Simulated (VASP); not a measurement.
# Cs2PdCl4 (P4/mmm) in VASP: further runs, part 2 of 2

VASP 6.6.1. Earlier steps stand in the parts before.

## (3) Single point, r2SCAN

This run uses another cell than the first one, of 39.16 Å³/atom.

The input, POSCAR:

```
Cs2PdCl4
1.0
    7.6056882300      0.0000000000      0.0000000000
    0.0000000000      7.6056882300      0.0000000000
    0.0000000000      0.0000000000      4.7392797000
Cs Pd Cl
2 1 4
Direct
    0.0000000000      0.5000000000      0.5000000000
    0.5000000000      0.0000000000      0.5000000000
    0.0000000000      0.0000000000      0.0000000000
    0.2163162750      0.2163162750      0.0000000000
    0.7836837250      0.2163162750      0.0000000000
    0.7836837250      0.7836837250      0.0000000000
    0.2163162750      0.7836837250      0.0000000000
```

The input, INCAR.step1:

```
SYSTEM = Cs2PdCl4
PREC = Accurate
ENCUT = 520
ISMEAR = -1
SIGMA = 0.02
LREAL = .FALSE.
LASPH = .TRUE.
NELM = 80
NBANDS = 37
GGA = PE
ALGO = Normal
EDIFF = 1E-4
LWAVE = .TRUE.
LCHARG = .FALSE.
```

The input, INCAR.step2:

```
SYSTEM = Cs2PdCl4
PREC = Accurate
ENCUT = 520
EDIFF = 1E-6
ISMEAR = -1
SIGMA = 0.02
LREAL = .FALSE.
LASPH = .TRUE.
NELM = 80
ALGO = Normal
ISIF = 2
LWAVE = .FALSE.
LCHARG = .TRUE.
METAGGA = R2SCAN
LMIXTAU = .TRUE.
LELF = .TRUE.
LVHAR = .TRUE.
NBANDS = 37
ISTART = 1
```

The input, KPOINTS:

```
regular mesh
0
G
  4 4 6
  0 0 0
```

Potentials or basis: VASP PAW PBE potentials, release 64 (Cs_sv, Pd, Cl).

Started as:

```
cat potpaw_PBE.64/Cs_sv/POTCAR potpaw_PBE.64/Pd/POTCAR potpaw_PBE.64/Cl/POTCAR > POTCAR
cp INCAR.step1 INCAR
mpirun -np 1 vasp_std > vasp.out
cp INCAR.step2 INCAR
mpirun -np 1 vasp_std > vasp.out
```

OUTCAR:

```text
SYSTEM = Cs2PdCl4
   PREC = Accurate
   ENCUT = 520
   EDIFF = 1E-6
   ISMEAR = -1
   LREAL = .FALSE.
   LASPH = .TRUE.
   NELM = 80
   ISIF = 2
   METAGGA = R2SCAN
   ISTART = 1

 ion  position               nearest neighbor table
   1  0.000  0.500  0.500-
   2  0.500  0.000  0.500-
   3  0.000  0.000  0.000-   4 2.33   5 2.33   6 2.33   7 2.33
   4  0.216  0.216  0.000-   3 2.33
   5  0.784  0.216  0.000-   3 2.33
   6  0.784  0.784  0.000-   3 2.33
   7  0.216  0.784  0.000-   3 2.33

  LATTYP: Found a simple tetragonal cell.
 ALAT       =     7.6056882300
 C/A-ratio  =     0.6231230569

  Lattice vectors:

 A1 = (   7.6056882300,   0.0000000000,   0.0000000000)
 A2 = (   0.0000000000,   7.6056882300,   0.0000000000)
 A3 = (   0.0000000000,   0.0000000000,   4.7392797000)

Analysis of symmetry for initial positions (statically):
=====================================================================
 Subroutine PRICEL returns:
 Original cell was already a primitive cell.

 Routine SETGRP: Setting up the symmetry group for a
 simple tetragonal supercell.

 Subroutine GETGRP returns: Found 16 space group operations
 (whereof 16 operations were pure point group operations)
 out of a pool of 16 trial point group operations.

The static configuration has the point symmetry D_4h.

Analysis of symmetry for dynamics (positions and initial velocities):
=====================================================================
 Subroutine PRICEL returns:
 Original cell was already a primitive cell.

 Routine SETGRP: Setting up the symmetry group for a
 simple tetragonal supercell.

 Subroutine GETGRP returns: Found 16 space group operations
 (whereof 16 operations were pure point group operations)
 out of a pool of 16 trial point group operations.
[... 128 lines left out ...]
   IMIX   =      4    mixing-type and parameters
     AMIX     =   0.40;   BMIX     =  1.00
     AMIX_MAG =   1.60;   BMIX_MAG =  1.00
  volume/ion in A,a.u.               =      39.16       264.29
  Fermi-wavevector in a.u.,A,eV,Ry     =   0.964142  1.821964 12.647568  0.929570
  Thomas-Fermi vector in A             =   2.093748
   LORBIT       =      0    0 simple, 1 ext, 2 COOP (PROOUT), +10 PAW based schemes
   METAGGA = R2SCAN    functional components
   LHFCALC =     F    Hartree Fock is set to
   AEXX    =    0.0000 exact exchange contribution
   IVDW    =     0    specifies the selected vdW correction
   LEPSILON=     F    determine dielectric tensor
   LRPA    =     F    only Hartree local field effects (RPA)
 non-spin polarized calculation
  energy-cutoff  :      520.00
  volume of cell :      274.15
 maximum number of plane-waves:      7402
 NGX is ok and might be reduce to    60
   NGX = 29   NGY = 29   NGZ = 17

 number of electron      56.0000001 magnetization

 Free energy of the ion-electron system (eV)
  ---------------------------------------------------
  ext. energy  EPLUGINS =         0.00000000
  ---------------------------------------------------
  free energy    TOTEN  =      -108.63129149 eV

  energy without entropy =     -108.63129149  energy(sigma->0) =     -108.63129149

 E-fermi :  -0.4002     XC(G=0):  -7.4662

 val. band max:       -0.8704722782   @ k =   0.5000   0.5000   0.0000
 cond. band min:       1.1228872338   @ k =   0.5000   0.5000   0.0000
 fundamental gap:      1.9933595120
 Fermi energy:        -0.4001589842

 k-point     1 :       0.0000    0.0000    0.0000
  band No.  band energies     occupation
      1     -21.2557      2.00000
      2     -21.2432      2.00000
      3     -15.5392      2.00000
      4     -15.1655      2.00000
      5     -15.1655      2.00000
      6     -15.0815      2.00000
[... 949 lines left out ...]
     36       7.0205      0.00000
     37       7.0205      0.00000

------------------------ aborting loop because EDIFF is reached ----------------------------------------

  FORCE on cell =-STRESS in cart. coord.  units (eV):
  Direction    XX          YY          ZZ          XY          YZ          ZX
  --------------------------------------------------------------------------------------
  -------------------------------------------------------------------------------------
  Total       -0.8035598     -0.8035598     -0.8670457      0.0000000      0.0000000      0.0000000
  in kB       -4.6961225     -4.6961225     -5.0671431      0.0000000      0.0000000      0.0000000
  external PRESSURE =      -4.8197960 kB  Pullay stress =       0.0000000 kB

 VOLUME and BASIS-vectors are now :
 -----------------------------------------------------------------------------
  energy-cutoff  :      520.00
  volume of cell :      274.15
      direct lattice vectors                 reciprocal lattice vectors
     7.605688230  0.000000000  0.000000000     0.131480541  0.000000000  0.000000000
     0.000000000  7.605688230  0.000000000     0.000000000  0.131480541  0.000000000
     0.000000000  0.000000000  4.739279700     0.000000000  0.000000000  0.211002529

 POSITION                                       TOTAL-FORCE (eV/Angst)
 -----------------------------------------------------------------------------------
      0.00000      3.80284      2.36964         0.000000      0.000000      0.000000
      3.80284      0.00000      2.36964         0.000000      0.000000      0.000000
      0.00000      0.00000      0.00000         0.000000      0.000000      0.000000
      1.64523      1.64523      0.00000        -0.020468     -0.020468     -0.000000
      5.96045      1.64523      0.00000         0.020468     -0.020468      0.000000
      5.96045      5.96045      0.00000         0.020468      0.020468      0.000000
      1.64523      5.96045      0.00000        -0.020468      0.020468     -0.000000
 -----------------------------------------------------------------------------------
    total drift:                               -0.000000      0.000000     -0.000000

  FREE ENERGIE OF THE ION-ELECTRON SYSTEM (eV)
  ---------------------------------------------------
  free  energy   TOTEN  =      -108.6312914917 eV

  energy  without entropy=     -108.6312914917  energy(sigma->0) =     -108.63129149
```

OSZICAR.step1:

```text
N       E                     dE             d eps       ncg     rms          rms(c)
DAV:   1     0.422832166605E+03    0.42283E+03   -0.23296E+04  1776   0.126E+03
DAV:   2     0.169189908694E+02   -0.40591E+03   -0.39380E+03  2346   0.242E+02
DAV:   3    -0.248651479315E+02   -0.41784E+02   -0.41590E+02  2158   0.868E+01
DAV:   4    -0.256252083438E+02   -0.76006E+00   -0.75885E+00  2256   0.133E+01
DAV:   5    -0.256413477340E+02   -0.16139E-01   -0.16135E-01  2209   0.194E+00    0.118E+01
DAV:   6    -0.244394558844E+02    0.12019E+01   -0.48980E+00  2006   0.123E+01    0.765E+00
DAV:   7    -0.242512904038E+02    0.18817E+00   -0.12488E+00  2026   0.706E+00    0.450E+00
DAV:   8    -0.242228700178E+02    0.28420E-01   -0.18681E-01  2254   0.186E+00    0.950E-01
DAV:   9    -0.242279315469E+02   -0.50615E-02   -0.24479E-02  2033   0.911E-01    0.328E-01
DAV:  10    -0.242342298466E+02   -0.62983E-02   -0.59147E-03  1971   0.442E-01    0.170E-01
DAV:  11    -0.242361488604E+02   -0.19190E-02   -0.10319E-03  1963   0.163E-01    0.530E-02
DAV:  12    -0.242364363319E+02   -0.28747E-03   -0.55570E-04  1907   0.101E-01    0.384E-02
DAV:  13    -0.242364125049E+02    0.23827E-04   -0.44902E-05  1460   0.342E-02
   1 F= -.24236413E+02 E0= -.24236413E+02  d E =-.433377E-11
```

It took 25 min on 1 thread of Intel Xeon 8259CL, shared host; peak memory 0.52 GiB.

Results:

```
Free energy            : -108.6313 eV
Pressure               : -0.5 GPa
Largest force          : 0.029 eV/Å
Band gap on the k mesh : 1.99 eV
```

Forces on the atoms (eV/Å):
```
Cs   0.000  0.000  0.000
Cs   0.000  0.000  0.000
Pd   0.000  0.000  0.000
Cl  -0.020 -0.020  0.000
Cl   0.020 -0.020  0.000
Cl   0.020  0.020  0.000
Cl  -0.020  0.020  0.000
```

Levels at points of the mesh, in eV from the valence-band top:
```csv
k point,band 26,band 27,band 28,band 29,band 30,band 31
"(0.00, 0.00, 0.00)",-0.48,-0.06,-0.06,2.38,4.49,5.82
"(0.50, 0.00, 0.00)",-0.38,-0.04,-0.03,2.23,5.57,5.58
"(0.50, 0.50, 0.00)",-0.20,0.00,0.00,1.99,6.02,6.02
"(0.00, 0.00, 0.50)",-0.10,-0.05,-0.05,2.40,4.94,6.23
"(0.50, 0.00, 0.50)",-0.11,-0.10,-0.08,2.24,5.43,6.33
"(0.50, 0.50, 0.50)",-0.16,-0.16,-0.07,2.01,5.79,7.23
```

Caveat: the PAW data sets were made with another functional, which shifts forces and pressure a little; spin-orbit coupling is left out, which moves the levels of the heavy elements. A k mesh can miss the band edges.
